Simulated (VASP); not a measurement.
# TiPd (Pm-3m) in VASP: a series of runs, part 2 of 2

VASP 6.6.1. Earlier steps stand in the parts before.

**3. Single point, PBEsol, collinear spin, ferromagnetic start**

File INCAR:

```
SYSTEM = TiPd
ALGO = Normal
EDIFF = 1E-6
ENCUT = 520
GGA = PS
ISIF = 2
ISMEAR = -1
ISPIN = 2
LASPH = .TRUE.
LCHARG = .FALSE.
LMAXMIX = 4
LORBIT = 11
LREAL = .FALSE.
LWAVE = .FALSE.
MAGMOM = 0.35 0.35
NBANDS = 22
NELM = 150
NUPDOWN = 0.7
PREC = Accurate
SIGMA = 0.05
```

File KPOINTS:

```
k-points
0
G
  10 10 10
  0 0 0
```

File POSCAR:

```
TiPd
1.0
    3.1800000000      0.0000000000      0.0000000000
    0.0000000000      3.1800000000      0.0000000000
    0.0000000000      0.0000000000      3.1800000000
Ti Pd
1 1
Direct
    0.5000000000      0.5000000000      0.5000000000
    0.0000000000      0.0000000000      0.0000000000
```

Potentials or basis: VASP PAW PBE potentials, release 64 (Ti_sv, Pd).

On the command line:

```
$ cat potpaw_PBE.64/Ti_sv/POTCAR potpaw_PBE.64/Pd/POTCAR > POTCAR
$ mpirun -np 1 vasp_std > vasp.out
```

OUTCAR:

```text
SYSTEM = TiPd
   EDIFF = 1E-6
   ENCUT = 520
   GGA = PS
   ISIF = 2
   ISMEAR = -1
   ISPIN = 2
   LASPH = .TRUE.
   LORBIT = 11
   LREAL = .FALSE.
   NELM = 150
   NUPDOWN = 0.7
   PREC = Accurate

 ion  position               nearest neighbor table
   1  0.500  0.500  0.500-   2 2.75   2 2.75   2 2.75   2 2.75   2 2.75   2 2.75   2 2.75   2 2.75

   2  0.000  0.000  0.000-   1 2.75   1 2.75   1 2.75   1 2.75   1 2.75   1 2.75   1 2.75   1 2.75

  LATTYP: Found a simple cubic cell.
 ALAT       =     3.1800000000

  Lattice vectors:

 A1 = (   3.1800000000,   0.0000000000,   0.0000000000)
 A2 = (   0.0000000000,   3.1800000000,   0.0000000000)
 A3 = (   0.0000000000,   0.0000000000,   3.1800000000)

Analysis of symmetry for initial positions (statically):
=====================================================================
 Subroutine PRICEL returns:
 Original cell was already a primitive cell.

 Routine SETGRP: Setting up the symmetry group for a
 simple cubic supercell.

 Subroutine GETGRP returns: Found 48 space group operations
 (whereof 48 operations were pure point group operations)
 out of a pool of 48 trial point group operations.

The static configuration has the point symmetry O_h .

Analysis of symmetry for dynamics (positions and initial velocities):
=====================================================================
 Subroutine PRICEL returns:
 Original cell was already a primitive cell.

 Routine SETGRP: Setting up the symmetry group for a
 simple cubic supercell.

 Subroutine GETGRP returns: Found 48 space group operations
 (whereof 48 operations were pure point group operations)
 out of a pool of 48 trial point group operations.

The dynamic configuration has the point symmetry O_h .

Analysis of structural, dynamic, and magnetic symmetry:
=====================================================================
 Subroutine PRICEL returns:
 Original cell was already a primitive cell.

 Routine SETGRP: Setting up the symmetry group for a
 simple cubic supercell.

 Subroutine GETGRP returns: Found 48 space group operations
 (whereof 48 operations were pure point group operations)
[... 141 lines left out ...]

 Free energy of the ion-electron system (eV)
  ---------------------------------------------------
  ext. energy  EPLUGINS =         0.00000000
  ---------------------------------------------------
  free energy    TOTEN  =       -15.21339476 eV

  energy without entropy =      -15.18433884  energy(sigma->0) =      -15.19886680

 E-fermi :   9.4100     XC(G=0): -12.4395

 val. band max:        9.5312958211   @ k =   0.3000   0.2000   0.0000
 cond. band min:       9.4154387493   @ k =   0.4000   0.2000   0.2000
 fundamental gap:     -0.1158570718
 Fermi energy:         9.5446697498

 spin component 1

 k-point     1 :       0.0000    0.0000    0.0000
  band No.  band energies     occupation
      1     -47.9969      1.00000
      2     -24.2494      1.00000
      3     -24.2494      1.00000
      4     -24.2494      1.00000
      5       2.0707      1.00000
      6       4.3259      1.00000
[... 589 lines left out ...]
     21      25.4823      0.00000
     22      25.7506      0.00000

 [... further k-points ...]

 spin component 2

 k-point     1 :       0.0000    0.0000    0.0000
  band No.  band energies     occupation
      1     -47.5549      1.00000
      2     -23.8056      1.00000
      3     -23.8056      1.00000
      4     -23.8056      1.00000
      5       2.2703      1.00000
      6       4.4922      1.00000
[... 589 lines left out ...]
     21      25.6986      0.00000
     22      25.9825      0.00000

 [... further k-points ...]
[... 5 lines left out ...]
  --------------------------------------------------------------------------------------
  -------------------------------------------------------------------------------------
  Total       -1.2980245     -1.2980245     -1.2980245     -0.0000000      0.0000000     -0.0000000
  in kB      -64.6713761    -64.6713761    -64.6713761     -0.0000000      0.0000000     -0.0000000
  external PRESSURE =     -64.6713761 kB  Pullay stress =       0.0000000 kB

 VOLUME and BASIS-vectors are now :
 -----------------------------------------------------------------------------
  energy-cutoff  :      520.00
  volume of cell :       32.16
      direct lattice vectors                 reciprocal lattice vectors
     3.180000000  0.000000000  0.000000000     0.314465409  0.000000000  0.000000000
     0.000000000  3.180000000  0.000000000     0.000000000  0.314465409  0.000000000
     0.000000000  0.000000000  3.180000000     0.000000000  0.000000000  0.314465409

 POSITION                                       TOTAL-FORCE (eV/Angst)
 -----------------------------------------------------------------------------------
      1.59000      1.59000      1.59000         0.000000      0.000000      0.000000
      0.00000      0.00000      0.00000         0.000000      0.000000      0.000000
 -----------------------------------------------------------------------------------
    total drift:                                0.000000      0.000000     -0.000000

  FREE ENERGIE OF THE ION-ELECTRON SYSTEM (eV)
  ---------------------------------------------------
  free  energy   TOTEN  =       -15.2133947615 eV

  energy  without entropy=      -15.1843388353  energy(sigma->0) =      -15.19886680

 total charge

# of ion       s       p       d       tot
------------------------------------------
    1        2.215   6.128   1.793  10.136
    2        0.602   0.509   8.448   9.559
--------------------------------------------------
tot          2.816   6.638  10.241  19.696

 magnetization (x)

# of ion       s       p       d       tot
------------------------------------------
    1        0.006   0.012   0.446   0.465
    2        0.001   0.033   0.075   0.109
--------------------------------------------------
tot          0.007   0.045   0.521   0.574
```

OSZICAR:

```text
N       E                     dE             d eps       ncg     rms          rms(c)
DAV:   1     0.199528585470E+03    0.19953E+03   -0.10286E+04  4936   0.110E+03
DAV:   2    -0.333898934904E+01   -0.20287E+03   -0.19408E+03  5066   0.321E+02
DAV:   3    -0.169659644066E+02   -0.13627E+02   -0.13337E+02  7404   0.768E+01
DAV:   4    -0.175219809293E+02   -0.55602E+00   -0.55470E+00  5484   0.126E+01
DAV:   5    -0.175360511753E+02   -0.14070E-01   -0.14069E-01  5788   0.194E+00    0.115E+01
DAV:   6    -0.157635470239E+02    0.17725E+01   -0.89554E+00  5260   0.261E+01    0.753E+00
DAV:   7    -0.154380363652E+02    0.32551E+00   -0.62504E+00  5390   0.175E+01    0.370E+00
DAV:   8    -0.152136447128E+02    0.22439E+00   -0.67050E-01  5664   0.651E+00    0.113E+00
DAV:   9    -0.152141206436E+02   -0.47593E-03   -0.53758E-02  5360   0.196E+00    0.736E-01
DAV:  10    -0.152139420732E+02    0.17857E-03   -0.85570E-03  5556   0.741E-01    0.258E-01
DAV:  11    -0.152134326579E+02    0.50942E-03   -0.19368E-03  5594   0.301E-01    0.762E-02
DAV:  12    -0.152133973757E+02    0.35282E-04   -0.17840E-04  5436   0.794E-02    0.335E-02
DAV:  13    -0.152133965407E+02    0.83498E-06   -0.23974E-05  5506   0.440E-02    0.135E-02
DAV:  14    -0.152133954532E+02    0.10875E-05   -0.37432E-06  5612   0.155E-02    0.744E-03
DAV:  15    -0.152133947615E+02    0.69169E-06   -0.14098E-06  3320   0.894E-03
   1 F= -.15213395E+02 E0= -.15198867E+02  d E =-.290559E-01  mag=     0.7000
```

Run time: 73 s. Hardware: 1 thread of AMD EPYC 7R43 (Zen 3), shared host; peak memory 0.16 GiB.

What came out:

* Free energy: -15.2134 eV
* Pressure: -6.5 GPa
* Net moment: 0.70 μB per cell
* Site moments: Ti +0.47; Pd +0.11 μB
* Valence electrons inside the program's atomic spheres: Ti 10.14; Pd 9.56

Caveat: the PAW data sets were made with another functional, which shifts forces and pressure a little; the total moment is fixed, so each spin has its own Fermi level.

**4. Single point, PBEsol, collinear spin, ferromagnetic start**

File INCAR:

```
SYSTEM = TiPd
  PREC = Accurate
  ENCUT = 520
  EDIFF = 1E-7
  ISMEAR = -1
  SIGMA = 0.05
  LREAL = .False.
  LASPH = .True.
  NELM = 150
  ALGO = Normal
  ISIF = 2
  LWAVE = .False.
  LCHARG = .False.
  ISPIN = 2
  MAGMOM = 0.5 0.5
  LORBIT = 11
  NUPDOWN = 1.0
  LMAXMIX = 4
  GGA = PS
  NBANDS = 22
```

File KPOINTS:

```
regular mesh
0
Gamma
  10 10 10
  0 0 0
```

POSCAR is that of step 3.

Potentials or basis: VASP PAW PBE potentials, release 64 (Ti_sv, Pd).

On the command line:

```
$ cat potpaw_PBE.64/Ti_sv/POTCAR potpaw_PBE.64/Pd/POTCAR > POTCAR
$ mpirun -np 1 vasp_std > vasp.out
```

OUTCAR:

```text
SYSTEM = TiPd
   PREC = Accurate
   ENCUT = 520
   EDIFF = 1E-7
   ISMEAR = -1
   LREAL = .False.
   LASPH = .True.
   NELM = 150
   ISIF = 2
   ISPIN = 2
   LORBIT = 11
   NUPDOWN = 1.0
   GGA = PS

 ion  position               nearest neighbor table
   1  0.500  0.500  0.500-   2 2.75   2 2.75   2 2.75   2 2.75   2 2.75   2 2.75   2 2.75   2 2.75

   2  0.000  0.000  0.000-   1 2.75   1 2.75   1 2.75   1 2.75   1 2.75   1 2.75   1 2.75   1 2.75

  LATTYP: Found a simple cubic cell.
 ALAT       =     3.1800000000

  Lattice vectors:

 A1 = (   3.1800000000,   0.0000000000,   0.0000000000)
 A2 = (   0.0000000000,   3.1800000000,   0.0000000000)
 A3 = (   0.0000000000,   0.0000000000,   3.1800000000)

[... 1414 lines left out ...]
 -----------------------------------------------------------------------------
  energy-cutoff  :      520.00
  volume of cell :       32.16
      direct lattice vectors                 reciprocal lattice vectors
     3.180000000  0.000000000  0.000000000     0.314465409  0.000000000  0.000000000
     0.000000000  3.180000000  0.000000000     0.000000000  0.314465409  0.000000000
     0.000000000  0.000000000  3.180000000     0.000000000  0.000000000  0.314465409

 POSITION                                       TOTAL-FORCE (eV/Angst)
 -----------------------------------------------------------------------------------
      1.59000      1.59000      1.59000         0.000000      0.000000      0.000000
      0.00000      0.00000      0.00000         0.000000      0.000000      0.000000
 -----------------------------------------------------------------------------------
    total drift:                                0.000000      0.000000     -0.000000

  FREE ENERGIE OF THE ION-ELECTRON SYSTEM (eV)
  ---------------------------------------------------
  free  energy   TOTEN  =       -15.1900211693 eV

  energy  without entropy=      -15.1603783477  energy(sigma->0) =      -15.17519976

 total charge

# of ion       s       p       d       tot
------------------------------------------
    1        2.213   6.127   1.802  10.143
    2        0.599   0.506   8.453   9.559
--------------------------------------------------
tot          2.812   6.634  10.256  19.702

 magnetization (x)

# of ion       s       p       d       tot
------------------------------------------
    1        0.009   0.018   0.619   0.647
    2        0.006   0.050   0.118   0.174
--------------------------------------------------
tot          0.015   0.068   0.737   0.820
```

It took 79 s on 1 thread of AMD EPYC 7R43 (Zen 3), shared host; peak memory 0.16 GiB.

What came out:

| Property | Result |
| --- | --- |
| Free energy | -15.1900 eV |
| Pressure | -6.1 GPa |
| Net moment | 1.00 μB per cell |
| Site moments | Ti +0.65; Pd +0.17 μB |
| Valence electrons inside the program's atomic spheres | Ti 10.14; Pd 9.56 |

Caveat: the PAW data sets were made with another functional, which shifts forces and pressure a little; the total moment is fixed, so each spin has its own Fermi level.

**5. Overview**

```csv
fixed moment (μB),pressure (GPa),moment (μB)
0.4,-6.8,0.40
0.7,-6.5,0.70
1.0,-6.1,1.00
```

Alike in all rows: task single point; level PBEsol; potentials or basis VASP PAW PBE potentials, release 64 (Ti_sv, Pd); spin collinear, ferromagnetic start; cell as given; k mesh 10 × 10 × 10; cutoff (eV) 520; smearing fermi-dirac 0.05 eV.

Caveats: the PAW data sets were made with another functional, which shifts forces and pressure a little; the total moment is fixed, so each spin has its own Fermi level.

Absolute energies hang on the potentials; compare differences alone.
